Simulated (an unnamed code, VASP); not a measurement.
# BPO4: VASP beside the unnamed code, part 2 of 2

One calculation is typed for both programs; each brings its own data sets and cutoff. How far apart do they land?

VASP 6.6.1 and the unnamed code.

So far. Step 2 (VASP: single point, LDA): The run ends at a pressure of 0.21 GPa, with forces up to 0.82 eV/Å.

## Step 3: unnamed code: single point, LDA

Level of this step: the unnamed code beside VASP: Kohn-Sham DFT, plane waves, LDA (unnamed code).

The unnamed code runs on its default PAW (the set named soft_2) files.

The same cell, functional (in two slightly different forms), mesh and smearing now go to the unnamed code, which takes its cutoff from its data sets.

File input.yaml:

```yaml
crystal:
  lattice:
    - [4.4605, 0.0, 0.0]
    - [-2.23025, 3.8629063136, 0.0]
    - [0.0, 0.0, 9.9]
  atoms:
    - { symbol: P, position: [0.5361, 0.5361, 0.5] }
    - { symbol: P, position: [0.0, 0.4639, 0.1666666667] }
    - { symbol: P, position: [0.4639, 0.0, 0.8333333333] }
    - { symbol: O, position: [0.5931, 0.8646, 0.9484333333] }
    - { symbol: O, position: [0.1354, 0.7285, 0.2817666667] }
    - { symbol: O, position: [0.2715, 0.4069, 0.6151] }
    - { symbol: O, position: [0.8646, 0.5931, 0.0515666667] }
    - { symbol: O, position: [0.7285, 0.1354, 0.7182333333] }
    - { symbol: O, position: [0.4069, 0.2715, 0.3849] }
    - { symbol: O, position: [0.5948, 0.8768, 0.4439433333] }
    - { symbol: O, position: [0.1232, 0.718, 0.7772766667] }
    - { symbol: O, position: [0.282, 0.4052, 0.11061] }
    - { symbol: O, position: [0.8768, 0.5948, 0.5560566667] }
    - { symbol: O, position: [0.718, 0.1232, 0.2227233333] }
    - { symbol: O, position: [0.4052, 0.282, 0.88939] }
    - { symbol: B, position: [0.5362, 0.5362, 0.0] }
    - { symbol: B, position: [0.0, 0.4638, 0.6666666667] }
    - { symbol: B, position: [0.4638, 0.0, 0.3333333333] }
hamiltonian:
  xc: lda
  pseudopotentials: { kind: paw }
kpoints:
  mp_grid: { grid: [5, 5, 2] }
scf:
  occupations: { method: gaussian, width: 0.01 }
  n_extra_bands: 8
output:
  forces: true
  stress: true
  eigenvalues: true
  write_density: true
  write_potential: true
  elf: true
  volumetric_format: npy
```

Launch:

```bash
$ dft run input.yaml --threads 8 --pin off --max-ram 18432MiB --backend cpu --events-out ev --progress --plain --runs-dir out
```

Numbers of over 12 decimals in the logs are rounded to 6 here.

Output:

```text
scf.n_extra_bands = 8 over 48 filled bands (N_el = 96.0): the run solves 56 bands
Engine: dft, aarch64-unknown-linux-gnu
Pseudopotentials: kind: paw
Pseudopotential: P, paw, valence charge 5, recommended cutoff 420 eV (normal), P.paw
Pseudopotential: O, paw, valence charge 6, recommended cutoff 420 eV (normal), O.paw
Pseudopotential: B, paw, valence charge 3, recommended cutoff 420 eV (normal), B.paw
Functional definition: SPW92
  exchange = slater_x
  correlation = pw_c
Crystal: 18 atoms, lattice volume = 170.582 Å³
Basis set: ecut = 420 eV, 3351 PW (Γ)
Bands: 56, of which v1, the nominal top of the filled ones, is band 48 counted from 1 (47 counted from 0)
Symmetry: 6 space group operations
Space group: P3121 (ITA 152), of the structure as read, at distance tolerance 5.5e-5 Å
k-points: 10 of 50 (time reversal used)
Non-local potential: P, projectors of the file, l = 0: 2, l = 1: 2, l = 2: 2
Non-local potential: O, projectors of the file, l = 0: 2, l = 1: 2, l = 2: 1
Non-local potential: B, projectors of the file, l = 0: 2, l = 1: 2, l = 2: 1
PAW form: soft (Blöchl's): semilocal exchange-correlation on the pseudo side does not see the compensation charge
PAW frozen core: P, regenerated for the run's functional, and the local potential with it (the file was generated under x = pbe(κ = 0.804, μ = 0.219515), c = pbe(β = 0.066725))
PAW frozen core: O, regenerated for the run's functional, and the local potential with it (the file was generated under x = pbe(κ = 0.804, μ = 0.219515), c = pbe(β = 0.066725))
PAW frozen core: B, regenerated for the run's functional, and the local potential with it (the file was generated under x = pbe(κ = 0.804, μ = 0.219515), c = pbe(β = 0.066725))
PAW one-centre angular grid: P, 110 points (default); XC on 64 Gauss nodes
PAW one-centre angular grid: O, 110 points (default); XC on 64 Gauss nodes
PAW one-centre angular grid: B, 110 points (default); XC on 64 Gauss nodes
Initial density: superposition of atomic densities (neutral atoms: chi_scale 0, normalization atom), corrected by the library's trained network
Initial wavefunctions: pseudopotential atomic-orbital guess
Functional: x = slater, c = lda
SCF iter   1: F=—  HF=-9302.900659 eV  |F-HF|=—  |Δ(HF+E_count)|=         —  Δρ=1.31e-2  dr2=2.38e-1  ethr=1.77e-3  ⟨swp⟩=9.9  Hψ=3054  notcnv=0
preconditioner: auto → Resta (q_TF=auto, 2.479 Å⁻¹)  ε∞=3.8  [insulator: Δε(μ)=7.167 eV  Ē_g=16.714 eV  σ=0.010 eV  W_gap=1.00  n_scr=36 (ndim 8)  ℏωp=27.9 eV  f_vac=0.043  D(μ)=0.00/eV (n_scr^D=0)  ε∞_Penn≈3.8]
SCF iter   2: F=—  HF=-9302.830293 eV  |F-HF|=—  |Δ(HF+E_count)|=   7.04e-2  Δρ=3.51e-3  dr2=1.04e-2  ethr=2.48e-4  ⟨swp⟩=3.0  Hψ=1118  notcnv=0  defer=23
SCF iter   3: F=—  HF=-9302.827966 eV  |F-HF|=—  |Δ(HF+E_count)|=   2.33e-3  Δρ=1.69e-3  dr2=3.12e-3  ethr=1.09e-5  ⟨swp⟩=2.7  Hψ=729  notcnv=0  defer=23
SCF iter   4: F=—  HF=-9302.827223 eV  |F-HF|=—  |Δ(HF+E_count)|=   7.43e-4  Δρ=2.33e-4  dr2=7.18e-5  ethr=3.25e-6  ⟨swp⟩=2.6  Hψ=969  notcnv=0  defer=23
SCF iter   5: F=—  HF=-9302.827237 eV  |F-HF|=—  |Δ(HF+E_count)|=   1.45e-5  Δρ=5.41e-5  dr2=4.12e-6  ethr=7.47e-8  ⟨swp⟩=2.0  Hψ=937  notcnv=0  defer=23
SCF iter   6: F=—  HF=-9302.827237 eV  |F-HF|=—  |Δ(HF+E_count)|=   4.92e-8  Δρ=9.47e-6  dr2=1.27e-7  ethr=4.29e-9  ⟨swp⟩=2.4  Hψ=1018  notcnv=0  defer=23
SCF iter   7: F=-9302.827237 eV  HF=-9302.827237 eV  |F-HF|=1.27e-8  |Δ(HF+E_count)|=   2.24e-8  Δρ=4.15e-6  dr2=2.15e-8  ethr=1.04e-10  ⟨swp⟩=20.7  Hψ=4831  notcnv=0
SCF 1 converged in 7 iterations: F = -9302.827237 eV  dr2 = 2.15e-8
  greatest PAW one-centre occupation: 0.859 electrons in one spin orbital (limit 2), on the O atom at site 14 (counted from 0), in its partial waves of l = 0
SCF converged after 7 iterations
Free energy (F): -9302.827237 eV
Harris-Foulkes:  -9302.827237 eV  (|F-HF|=1.27e-8)
Internal energy: -9302.827237 eV  (E = F + TS)
E sigma→0 (E₀):  -9302.827237 eV
Fermi energy:    7.893087 eV
--- Per-component energies (eV) ---
  E_band       = -336.144459
  E_kinetic    = 2514.944672
  E_local      = -5291.075776  (includes V_loc(G=0)·N_el)
  E_nonlocal   = 733.490262
  E_hartree    = 1809.826883
  E_xc         = -1153.233067
  E_vxc        = -1420.954442  (∫ρ·V_xc dr)
  E_paw        = -3617.404623  (= ΣΔE_a)
  E_vpaw       = -492.235591  (= ΣTr[D̂ρ^β])
  E_aug_tail   = 0.031612  (compensation charges beyond the density's cutoff)
  E_ewald      = -4301.059816
  E_core_change = 1.652615  (= ΣΔE_core)
  E_smearing   = -0.000000  (= −TS)
  E_closure    = -0.000000  (closes the sum)
  Σ components = -9302.827237   (vs F -9302.827237, Δ=0.00e0)
--- Forces (eV/Å), atoms counted from 1 ---
  atom   1  P     -0.21857889    -0.37858975    -0.00000000
  atom   2  P     -0.21857889     0.37858975     0.00000000
  atom   3  P      0.43715779     0.00000000     0.00000000
  atom   4  O      0.06544172    -0.05127621     0.05054147
  atom   5  O      0.01168563     0.08231230     0.05054147
  atom   6  O     -0.07712736    -0.03103609     0.05054147
  atom   7  O     -0.07712736     0.03103609    -0.05054147
  atom   8  O      0.06544172     0.05127621    -0.05054147
  atom   9  O      0.01168563    -0.08231230    -0.05054147
  atom  10  O     -0.33865793     0.51118823    -0.44894919
  atom  11  O     -0.27337303    -0.54888049    -0.44894919
  atom  12  O      0.61203096     0.03769226    -0.44894919
  atom  13  O      0.61203096    -0.03769226     0.44894919
  atom  14  O     -0.33865793    -0.51118823     0.44894919
  atom  15  O     -0.27337303     0.54888049     0.44894919
  atom  16  B     -0.11253491    -0.19491618     0.00000000
  atom  17  B     -0.11253491     0.19491618    -0.00000000
  atom  18  B      0.22506982    -0.00000000     0.00000000
  max |Σ_I F_I| component: 1.11e-16 eV/Å
--- Stress (GPa, compression-positive) ---
       -0.338765       0.000000      -0.000000
        0.000000      -0.338765      -0.000000
       -0.000000       0.000000      -1.984585
  P = ⅓ Tr σ = -0.8874 GPa (-8.874 kbar)
--- Band table (eV; the first three rows and the last of 10) ---
  k-point 0: bands = [... 44 lower, 3.7567, 3.8754, 3.8754, 4.1465, 11.5352, 12.2031, 12.6736, 12.6736, ... 4 higher]
  k-point 1: bands = [... 44 lower, 4.0002, 4.0002, 4.0475, 4.0583, 12.1332, 12.1332, 12.3669, 12.6672, ... 4 higher]
  k-point 2: bands = [... 44 lower, 3.6311, 3.9356, 4.0073, 4.1021, 12.1258, 12.4828, 12.7988, 12.8411, ... 4 higher]
  k-point 9: bands = [... 44 lower, 3.6611, 3.7273, 4.0586, 4.0589, 13.1387, 13.1923, 13.4281, 13.4686, ... 4 higher]
```

Elapsed: 3 s, on 8 threads of Arm Neoverse V2, shared host; peak memory 0.6 GiB; 18 s of CPU time.

Reading the cycles: dr2 is the Hartree energy of the density residual (eV), the measure of convergence; HF is the Harris–Foulkes estimate of the energy, which meets the free energy F at convergence.

The run ends at a pressure of -0.89 GPa, with forces up to 0.76 eV/Å.

## Step 4: Comparison

Known differences besides the potentials themselves: the two LDA forms differ slightly; the cutoff is 420 eV in the unnamed code and 520 eV in VASP; the unnamed code makes its cores anew for this functional, VASP keeps those of its PBE data sets; VASP's log shows a relativistic correction to its local exchange, the unnamed code's none. Total energies have different zeros and are not compared.

The two programs side by side:

| quantity | unnamed code | VASP | difference |
| --- | --- | --- | --- |
| pressure (GPa) | -0.89 | 0.21 | -1.09 |
| pressure without the unnamed code's Pulay correction (GPa) | -2.05 | 0.21 | -2.26 |
| gap on the k mesh (eV) | 7.284 | 7.256 | +0.028 |

Forces on 7 of the 18 atoms, those with the largest forces and the largest differences (eV/Å; atoms numbered as in POSCAR):

| atom | unnamed code x, y, z | VASP x, y, z |
| --- | --- | --- |
| P3 | 0.437, 0.000, 0.000 | 0.405, 0.000, 0.000 |
| O10 | -0.339, 0.511, -0.449 | -0.356, 0.575, -0.459 |
| O11 | -0.273, -0.549, -0.449 | -0.320, -0.596, -0.459 |
| O12 | 0.612, 0.038, -0.449 | 0.676, 0.021, -0.459 |
| O13 | 0.612, -0.038, 0.449 | 0.676, -0.021, 0.459 |
| O14 | -0.339, -0.511, 0.449 | -0.356, -0.575, 0.459 |
| O15 | -0.273, 0.549, 0.449 | -0.320, 0.596, 0.459 |

The forces differ by 30 meV/Å r.m.s., which is 10.2 % of the r.m.s. force of 0.30 eV/Å (both taken over all components). A gap on the mesh is an upper bound, since the band edges may lie between its points. The unnamed code's pressure holds a Pulay correction of 1.17 GPa; VASP's holds none.

## Step 5: What the set-up changes

Further runs change the set-up of one program: the unnamed code's method, potentials or start, or VASP's data sets, cutoff or form of LDA. The table gives the unnamed code less VASP for each quantity, since a change that brings one quantity closer may part another.

| run | r.m.s. force difference (meV/Å) | pressure (GPa) | gap on the k mesh (eV) | pressure without the unnamed code's Pulay correction (GPa) |
| --- | --- | --- | --- | --- |
| as above | 30 | -1.1 | 0.028 | -2.3 |
| cores kept as stored | 11 | -0.52 | 0.034 | -1.6 |
| unnamed code's larger PAW set (cutoff 900 eV) | 13 | -0.69 | 0.028 | -0.82 |
| norm-conserving potentials (cutoff 1143 eV) | 137 | -2.6 | 0.071 | -2.7 |

Wall times of the further runs, in the table's order: the unnamed code 2.6 s, the unnamed code 7.1 s and the unnamed code 7.4 s, on 8 threads of Arm Neoverse V2, shared host.

## Step 6: Outcome

* r.m.s. force difference (single point, LDA): 10 % of the r.m.s. force
* difference in pressure (single point, LDA): -1.1 GPa

In words: The r.m.s. force difference is 10 % of the r.m.s. force (single point, LDA), beyond the 3 % picked in this series as the mark of a large difference. By the marks of this series, far apart in the single point, LDA pair: the r.m.s. force difference, 10 % of the r.m.s. force and the difference in pressure, -1.1 GPa. Single point, LDA, cores kept as stored: r.m.s. force difference goes from 30 to 11 meV/Å; the difference in pressure goes from -1.1 to -0.52 GPa; the difference in pressure without the unnamed code's Pulay correction goes from -2.3 to -1.6 GPa. Single point, LDA, the unnamed code's larger PAW set (cutoff 900 eV): r.m.s. force difference goes from 30 to 13 meV/Å; the difference in pressure goes from -1.1 to -0.69 GPa; the difference in pressure without the unnamed code's Pulay correction goes from -2.3 to -0.82 GPa. Single point, LDA, norm-conserving potentials (cutoff 1143 eV): r.m.s. force difference goes from 30 to 137 meV/Å; the difference in pressure goes from -1.1 to -2.6 GPa; the difference in gap on the k mesh goes from 0.028 to 0.071 eV. Such differences can come from data sets, numerical settings and the points named under the comparisons, not from the functional's error against experiment.

[Lines on the potential files, build, host, timing and source positions are cut from VASP's logs without a mark.]

[Logs are printed without paths, hosts, clocks, repeated set-up lines and the standing remarks that a program may print on its own settings, such as how far it seeks lower states.]

[Hosts, paths, dates, database ids (printed as entryN), source tags and the programs' standing remarks are cut or masked in the printed files.]
